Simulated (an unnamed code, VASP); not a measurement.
# SnS2 (Berndtite-2T) in two plane-wave programs, part 2 of 2

Wanted: the spread between two codes on one cell, functional and k mesh. The cell is taken from a series of runs on this material, whose earlier steps may have relaxed, scaled, displaced or heated it; both programs get it as it stands.

VASP 6.6.1 and the unnamed code.

So far: Set-up; the unnamed code: zone-centre phonons, PBE with D3(BJ).

## (3) VASP: zone-centre phonons, PBE with D3(BJ)

Level of this step: PBE with D3(BJ); plane waves and PAW (S, Sn_d) (VASP).

The same cell, functional and mesh now go to VASP, with its own data sets.

Lines of VASP's logs that name or quote its potential files are left out.

Input file INCAR:

```
SYSTEM = SnS2
PREC = Accurate
ENCUT = 500
EDIFF = 1E-08
NELM = 120
ISMEAR = 0
SIGMA = 0.01
LREAL = .FALSE.
ALGO = Normal
GGA = PE
IVDW = 12
NBANDS = 19
LORBIT = 11
LWAVE = .FALSE.
LCHARG = .FALSE.
ISIF = 2
IBRION = 6
NFREE = 2
POTIM = 0.015
NSW = 1
LASPH = .TRUE.
GGA_COMPAT = .FALSE.
EFERMI = MIDGAP
KPAR = 2
```

Input file POSCAR:

```
SnS2
1.0
    3.6814539245      0.0000000000      0.0000000000
   -1.8407269622      3.1882326215      0.0000000000
    0.0000000000      0.0000000000      5.9999004990
S Sn
2 1
Direct
    0.3333333333      0.6666666667      0.2464993861
    0.6666666667      0.3333333333      0.7535006139
    0.0000000000      0.0000000000      0.0000000000
```

Input file KPOINTS:

```
Automatic mesh
0
Gamma
12 12 8
0 0 0
```

The projector-augmented-wave data sets are S and Sn_d (PBE family, release 64).

Started as:

```bash
> mpirun -np 2 vasp_std
```

Numbers of over 12 decimals in the logs are rounded to 6 here.

The log of the run:

```text
[banner, memory and clock lines left out]
running    2 mpi-ranks, on    1 nodes
 distrk:  each k-point on    1 cores,    2 groups
 distr:  one band on    1 cores,    1 groups

 POSCAR found type information on POSCAR S Sn
 POSCAR found :  2 types and       3 ions
 LDA part: xc-table for (Slater+PW92), standard interpolation
 POSCAR, INCAR and KPOINTS ok, starting setup
 FFT: planning ... GRIDC
 FFT: planning ... GRID_SOFT
 FFT: planning ... GRID
 WAVECAR not read
 entering main loop
       N       E                     dE             d eps       ncg     rms          rms(c)
DAV:   1     0.207973969542E+03    0.20797E+03   -0.12301E+04  5086   0.158E+03
DAV:   2     0.104919048331E+02   -0.19748E+03   -0.19109E+03  5416   0.397E+02
DAV:   3    -0.128145817571E+02   -0.23306E+02   -0.22700E+02  6097   0.120E+02
DAV:   4    -0.136678286397E+02   -0.85325E+00   -0.85151E+00  6079   0.242E+01
DAV:   5    -0.136928527740E+02   -0.25024E-01   -0.25016E-01  7380   0.415E+00    0.842E+00
DAV:   6    -0.132098353613E+02    0.48302E+00   -0.10475E+00  7583   0.111E+01    0.611E+00
DAV:   7    -0.131875572953E+02    0.22278E-01   -0.28534E-01  6019   0.338E+00    0.207E+00
DAV:   8    -0.131872090880E+02    0.34821E-03   -0.26792E-02  6630   0.161E+00    0.627E-01
DAV:   9    -0.131876244389E+02   -0.41535E-03   -0.28755E-03  5906   0.417E-01    0.158E-01
DAV:  10    -0.131876218602E+02    0.25787E-05   -0.36612E-04  6422   0.133E-01    0.747E-02
DAV:  11    -0.131876767542E+02   -0.54894E-04   -0.83631E-05  5471   0.568E-02    0.258E-02
DAV:  12    -0.131876759983E+02    0.75589E-06   -0.36223E-06  6614   0.134E-02    0.155E-02
DAV:  13    -0.131876780689E+02   -0.20707E-05   -0.41149E-06  5440   0.144E-02    0.634E-03
DAV:  14    -0.131876780696E+02   -0.62164E-09   -0.12203E-07  6368   0.242E-03    0.154E-03
DAV:  15    -0.131876780512E+02    0.18402E-07   -0.23893E-08  4784   0.126E-03    0.693E-04
DAV:  16    -0.131876780533E+02   -0.21287E-08   -0.77292E-09  4619   0.595E-04
   1 F= -.14130755E+02 E0= -.14130755E+02  d E =0.000000E+00
[... from here on, the cycles between the ionic steps are left out ...]
   2 F= -.14130327E+02 E0= -.14130327E+02  d E =0.000000E+00
   3 F= -.14130327E+02 E0= -.14130327E+02  d E =0.000000E+00
   4 F= -.14129562E+02 E0= -.14129562E+02  d E =0.000000E+00
   5 F= -.14129780E+02 E0= -.14129780E+02  d E =0.000000E+00
   6 F= -.14130086E+02 E0= -.14130086E+02  d E =0.000000E+00
   7 F= -.14130086E+02 E0= -.14130086E+02  d E =0.000000E+00
   8 F= -.14128846E+02 E0= -.14128846E+02  d E =0.000000E+00
 Finite differences progress:
  Degree of freedom:   4/  4
  Displacement:        1/  2
  Total:               7/  8
 bond charge predicted
       N       E                     dE             d eps       ncg     rms          rms(c)
DAV:   1    -0.131738667697E+02    0.11899E-01   -0.43391E+00  6505   0.119E+01    0.584E-01
DAV:   2    -0.131858134835E+02   -0.11947E-01   -0.14105E-01  7270   0.269E+00    0.238E-01
DAV:   3    -0.131858911275E+02   -0.77644E-04   -0.31710E-03  6020   0.468E-01    0.104E-01
DAV:   4    -0.131858047496E+02    0.86378E-04   -0.20844E-04  7351   0.106E-01    0.631E-02
DAV:   5    -0.131857626133E+02    0.42136E-04   -0.12413E-04  5820   0.825E-02    0.376E-02
DAV:   6    -0.131857649076E+02   -0.22943E-05   -0.25196E-05  6694   0.362E-02    0.308E-02
DAV:   7    -0.131857655860E+02   -0.67844E-06   -0.68918E-06  5408   0.153E-02    0.277E-03
DAV:   8    -0.131857657743E+02   -0.18831E-06   -0.60596E-07  6047   0.636E-03    0.675E-03
DAV:   9    -0.131857657795E+02   -0.51991E-08   -0.40875E-08  5923   0.143E-03
   9 F= -.14128846E+02 E0= -.14128846E+02  d E =0.000000E+00
 Finite differences progress:
  Degree of freedom:   4/  4
  Displacement:        2/  2
  Total:               8/  8
```

OUTCAR, selected parts (step 3):

```text
ion  position               nearest neighbor table
   1  0.333  0.667  0.246-   3 2.59   3 2.59   3 2.59
   2  0.667  0.333  0.754-   3 2.59   3 2.59   3 2.59
   3  0.000  0.000  0.000-   1 2.59   2 2.59   1 2.59   2 2.59   2 2.59   1 2.59

  LATTYP: Found a hexagonal cell.
 ALAT       =     3.6814539245
 C/A-ratio  =     1.6297638439

 Subroutine GETGRP returns: Found 12 space group operations
 (whereof 12 operations were pure point group operations)

The static configuration has the point symmetry D_3d.

 Found    131 irreducible k-points:

   k-points           NKPTS =    131   k-points in BZ     NKDIM =    131   number of bands    NBANDS=     19

   dimension x,y,z NGX =    28 NGY =   28 NGZ =   48
   dimension x,y,z NGXF=    56 NGYF=   56 NGZF=   96

   ENCUT  =  500.0 eV  36.75 Ry    6.06 a.u.   6.71  6.71 10.94*2*pi/ulx,y,z

   NELECT =      26.0000    total number of electrons

 k-points in reciprocal lattice and weights: Automatic mesh
   0.00000000  0.00000000  0.00000000       0.001
   0.08333333  0.00000000  0.00000000       0.005
   0.16666667  0.00000000  0.00000000       0.005
   0.25000000  0.00000000  0.00000000       0.005
   0.33333333  0.00000000  0.00000000       0.005
   0.41666667  0.00000000  0.00000000       0.005
   0.50000000  0.00000000  0.00000000       0.003
   0.08333333  0.08333333  0.00000000       0.005
   0.16666667  0.08333333  0.00000000       0.010
[...]
0.33333333  0.25000000  0.50000000       0.010
   0.33333333  0.33333333  0.50000000       0.002

 Edisp (eV)   -0.94308

 average (electrostatic) potential at core
       1 -86.1180       2 -86.2024       3-102.2198

 E-fermi :   4.9570

 k-point     1 :       0.0000    0.0000    0.0000
  band No.  band energies     occupation
    ...
      9       3.6407      2.00000
     10       3.6407      2.00000
     11       3.9499      2.00000
     12       3.9499      2.00000
     13       4.2225      2.00000
     14       6.0930      0.00000
     15       7.9134      0.00000
     16       9.6481      0.00000
     17       9.6481      0.00000
     18      13.1465      0.00000
    ...

 k-point     2 :       0.0833    0.0000    0.0000
  band No.  band energies     occupation
    ...
      9       2.9636      2.00000
     10       3.3703      2.00000
     11       3.6657      2.00000
     12       4.0776      2.00000
     13       4.2300      2.00000
     14       6.5377      0.00000
     15       8.3062      0.00000
     16       9.4474      0.00000
     17       9.7942      0.00000
     18      13.1208      0.00000
    ...

 k-point     3 :       0.1667    0.0000    0.0000
  band No.  band energies     occupation
    ...
      9       1.8679      2.00000
     10       2.9274      2.00000
     11       2.9466      2.00000
     12       4.1525      2.00000
     13       4.1932      2.00000
     14       7.0202      0.00000
     15       8.7050      0.00000
     16       9.7044      0.00000
     17      10.1240      0.00000
     18      12.1907      0.00000
    ...

 Edisp (eV)   -0.94308

  Total      -0.41762    -0.41762    -0.40535    -0.00000     0.00000    -0.00000
  in kB      -9.50131    -9.50131    -9.22201    -0.00000     0.00000    -0.00000
  external pressure =       -9.41 kB  Pullay stress =        0.00 kB

  energy-cutoff  :      500.00
  volume of cell :       70.42
      direct lattice vectors                 reciprocal lattice vectors
     3.681453924  0.000000000  0.000000000     0.271631812  0.156826700  0.000000000
    -1.840726962  3.188232622  0.000000000     0.000000000  0.313653399  0.000000000
     0.000000000  0.000000000  5.999900499     0.000000000  0.000000000  0.166669431

 POSITION                                       TOTAL-FORCE (eV/Angst)
 -----------------------------------------------------------------------------------
     -0.00000      2.12549      1.47897        -0.000000      0.000000     -0.133498
      1.84073      1.06274      4.52093         0.000000     -0.000000     -0.121238
      0.00000      0.00000     -0.01500        -0.000000     -0.000000      0.254737
 -----------------------------------------------------------------------------------
    total drift:                                0.000000      0.000000     -0.000031

  FREE ENERGIE OF THE ION-ELECTRON SYSTEM (eV)
  ---------------------------------------------------
  free  energy   TOTEN  =       -14.1288458079 eV

  energy  without entropy=      -14.1288458079  energy(sigma->0) =      -14.12884581

 Eigenvectors and eigenvalues of the dynamical matrix
 ----------------------------------------------------

   1 f  =    9.983972 THz    62.731146 2PiTHz  333.029460 cm-1    41.290372 meV
             X         Y         Z           dx          dy          dz
     -0.000000  2.125488  1.478972     0.000000   -0.000000   -0.569748
      1.840727  1.062744  4.520929     0.000000   -0.000000   -0.569748
      0.000000  0.000000  0.000000    -0.000000    0.000000    0.592263

   2 f  =    9.067950 THz    56.975612 2PiTHz  302.474262 cm-1    37.502012 meV
             X         Y         Z           dx          dy          dz
     -0.000000  2.125488  1.478972     0.000000    0.000000    0.707107
      1.840727  1.062744  4.520929     0.000000    0.000000   -0.707107
      0.000000  0.000000  0.000000     0.000000    0.000000   -0.000000

   3 f  =    5.950066 THz    37.385365 2PiTHz  198.472826 cm-1    24.607483 meV
             X         Y         Z           dx          dy          dz
     -0.000000  2.125488  1.478972     0.390990    0.589175    0.000000
      1.840727  1.062744  4.520929    -0.390990   -0.589175   -0.000000
      0.000000  0.000000  0.000000    -0.000000    0.000000   -0.000000

   4 f  =    5.950066 THz    37.385365 2PiTHz  198.472826 cm-1    24.607483 meV
             X         Y         Z           dx          dy          dz
     -0.000000  2.125488  1.478972     0.589175   -0.390990    0.000000
      1.840727  1.062744  4.520929    -0.589175    0.390990   -0.000000
      0.000000  0.000000  0.000000     0.000000   -0.000000    0.000000

   5 f  =    5.902441 THz    37.086133 2PiTHz  196.884254 cm-1    24.410525 meV
             X         Y         Z           dx          dy          dz
     -0.000000  2.125488  1.478972    -0.314953   -0.474597   -0.000000
      1.840727  1.062744  4.520929    -0.314953   -0.474597   -0.000000
      0.000000  0.000000  0.000000     0.327650    0.493731   -0.000000

   6 f  =    5.902441 THz    37.086133 2PiTHz  196.884254 cm-1    24.410525 meV
             X         Y         Z           dx          dy          dz
     -0.000000  2.125488  1.478972     0.474597   -0.314953   -0.000000
      1.840727  1.062744  4.520929     0.474597   -0.314953   -0.000000
      0.000000  0.000000  0.000000    -0.493731    0.327650   -0.000000

   7 f/i=    0.000254 THz     0.001599 2PiTHz    0.008486 cm-1     0.001052 meV
             X         Y         Z           dx          dy          dz
     -0.000000  2.125488  1.478972    -0.000000   -0.000000    0.418793
      1.840727  1.062744  4.520929    -0.000000   -0.000000    0.418793
      0.000000  0.000000  0.000000    -0.000000   -0.000000    0.805745

   8 f/i=    0.002310 THz     0.014515 2PiTHz    0.077056 cm-1     0.009554 meV
             X         Y         Z           dx          dy          dz
     -0.000000  2.125488  1.478972    -0.270453   -0.320027   -0.000000
      1.840727  1.062744  4.520929    -0.270453   -0.320027   -0.000000
      0.000000  0.000000  0.000000    -0.519945   -0.615250   -0.000000

   9 f/i=    0.002310 THz     0.014515 2PiTHz    0.077056 cm-1     0.009554 meV
             X         Y         Z           dx          dy          dz
     -0.000000  2.125488  1.478972     0.320027   -0.270453   -0.000000
      1.840727  1.062744  4.520929     0.320027   -0.270453   -0.000000
      0.000000  0.000000  0.000000     0.615250   -0.519945   -0.000000

 ELASTIC MODULI CONTR FROM IONIC RELAXATION (kBar)
 Direction    XX          YY          ZZ          XY          YZ          ZX
 --------------------------------------------------------------------------------
 XX        -172.1689   -169.3314   -397.5878     -0.0000     22.1846      0.0000
 YY        -169.3314   -172.1689   -397.5878     -0.0000    -22.1846     -0.0000
 ZZ        -397.5878   -397.5878   -925.7740     -0.0000     -0.0000     -0.0000
 XY          -0.0000     -0.0000     -0.0000     -1.4187     -0.0000     22.1846
 YZ          22.1846    -22.1846     -0.0000     -0.0000   -346.8956     -0.0000
 ZX           0.0000     -0.0000     -0.0000     22.1846     -0.0000   -346.8954
 --------------------------------------------------------------------------------

 total charge
# of ion       s       p       d       tot
------------------------------------------
    1        1.366   2.330   0.000   3.696
    2        1.366   2.330   0.000   3.696
    3        1.022   1.021  10.135  12.177
--------------------------------------------------
tot          3.753   5.681  10.135  19.569

[... 3 further parts left out ...]
```

CONTCAR:

```
SnS2
   1.00000000000000
     3.6814539245000000    0.0000000000000000    0.0000000000000000
    -1.8407269622000000    3.1882326215000001    0.0000000000000000
     0.0000000000000000    0.0000000000000000    5.9999004989999998
  S               Sn
     2     1
Direct
     0.3333333332999970    0.6666666667000030    0.2464993860999982
     0.6666666667000030    0.3333333332999970    0.7535006139000018
     0.0000000000000000    0.0000000000000000   -0.0025000414594375
```

The last energy, forces, stress and levels in OUTCAR belong to the last displaced cell, not to the cell of POSCAR.

Levels, forces or a CONTCAR printed for this step are those of its last displaced cell, not of the structure at rest.

## (4) Side by side

Known differences besides the potentials themselves: fixed occupations in the unnamed code, narrow Gaussian smearing in VASP; the cutoff is 420 eV in the unnamed code and 500 eV in VASP; the unnamed code takes the dispersion share of the force constants at frozen C6 weights, VASP differentiates the full forces; VASP uses finite displacements, the unnamed code perturbation theory. Total energies have different zeros and are not compared.

The two programs side by side:

| quantity | unnamed code | VASP | difference |
| --- | --- | --- | --- |
| optical mode 1 to 2 (cm⁻¹) | 198.3 | 196.9 | +0.72 % |
| optical mode 3 to 4 (cm⁻¹) | 199.6 | 198.5 | +0.58 % |
| optical mode 5 (cm⁻¹) | 302.3 | 302.5 | -0.05 % |
| optical mode 6 (cm⁻¹) | 332.6 | 333.0 | -0.14 % |

Modes are paired by rising frequency, not by their patterns, so a pair may set unlike modes beside each other; they are those without the splitting of longitudinal modes.

## (5) Summary of results

| Property | Result |
| --- | --- |
| r.m.s. difference of the optical zone-centre modes, each program's sorted by frequency (zone-centre phonons, PBE with D3(BJ)) | 1.1 cm⁻¹ |
| difference in optical mode 1 to 2 (zone-centre phonons, PBE with D3(BJ)) | +0.7 % |

The r.m.s. difference of the optical zone-centre modes, each program's sorted by frequency is 1.1 cm⁻¹ (zone-centre phonons, PBE with D3(BJ)). Among the rows given in per cent, the largest difference of the zone-centre phonons, PBE with D3(BJ) pair is in optical mode 1 to 2, +0.7 %. Such differences can come from data sets, numerical settings and the points named under the comparisons, not from the functional's error against experiment.

[Lines on the potential files, build, host, timing and source positions are cut from VASP's logs without a mark.]

[Logs are printed without paths, hosts, clocks, repeated set-up lines and the standing remarks that a program may print on its own settings, such as how far it seeks lower states.]

[Hosts, paths, dates, database ids (printed as entryN), source tags and the programs' standing remarks are cut or masked in the printed files.]

[VASP runs that did not converge can be left out without a line of their own.]
